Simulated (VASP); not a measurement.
## Ge (diamond): computed properties

Computed with r2SCAN meta-GGA, VASP's PBE PAW potentials (set 64) (plane waves; VASP 6.6.1).

```yaml
space_group: Fd-3m (227)
cell: a = b = c = 5.6649 Å, α = β = γ = 90.00°
volume_per_atom: 22.72 Å³/atom
band gap (over mesh and band path): 0.37 eV
smallest direct gap (over mesh and band path): 0.37 eV
band_edge_character: direct, Γ to Γ
density: 5.31 g/cm³
```

```cif
data_Ge8
_chemical_formula_sum 'Ge8'
_space_group_name_H-M_alt 'Fd-3m :1'
_space_group_IT_number 227
_space_group_name_Hall 'F 4d 2 3 -1d'
_cell_length_a 5.66494
_cell_length_b 5.66494
_cell_length_c 5.66494
_cell_angle_alpha 90.000
_cell_angle_beta 90.000
_cell_angle_gamma 90.000
loop_
_atom_site_label
_atom_site_type_symbol
_atom_site_symmetry_multiplicity
_atom_site_Wyckoff_symbol
_atom_site_fract_x
_atom_site_fract_y
_atom_site_fract_z
_atom_site_occupancy
Ge1 Ge 8 b 0.50000 0.50000 0.50000 1
```
(The calculation used a cell of 2 atoms; values per cell refer to that cell.)

Measured: gap 0.79 eV (indirect, Γ to L, whereas this calculation wrongly makes Ge a direct-gap material; computed value off by -0.42 eV), as given by Anna Miglio et al., npj Computational Materials (2020), arXiv:2011.12765 [measured zero-point renormalisation of 52 meV added back]; a 5.644 Å at 0 K (computed value off by +0.4 %), as given by Daniel Mejia-Rodriguez et al., Physical Review B (2018), arXiv:1807.09216 [static lattice: zero-point anharmonic expansion removed].

The compound is Ge in the diamond structure. It was relaxed first. Symmetry was kept, so distortions that lower it aren't found.
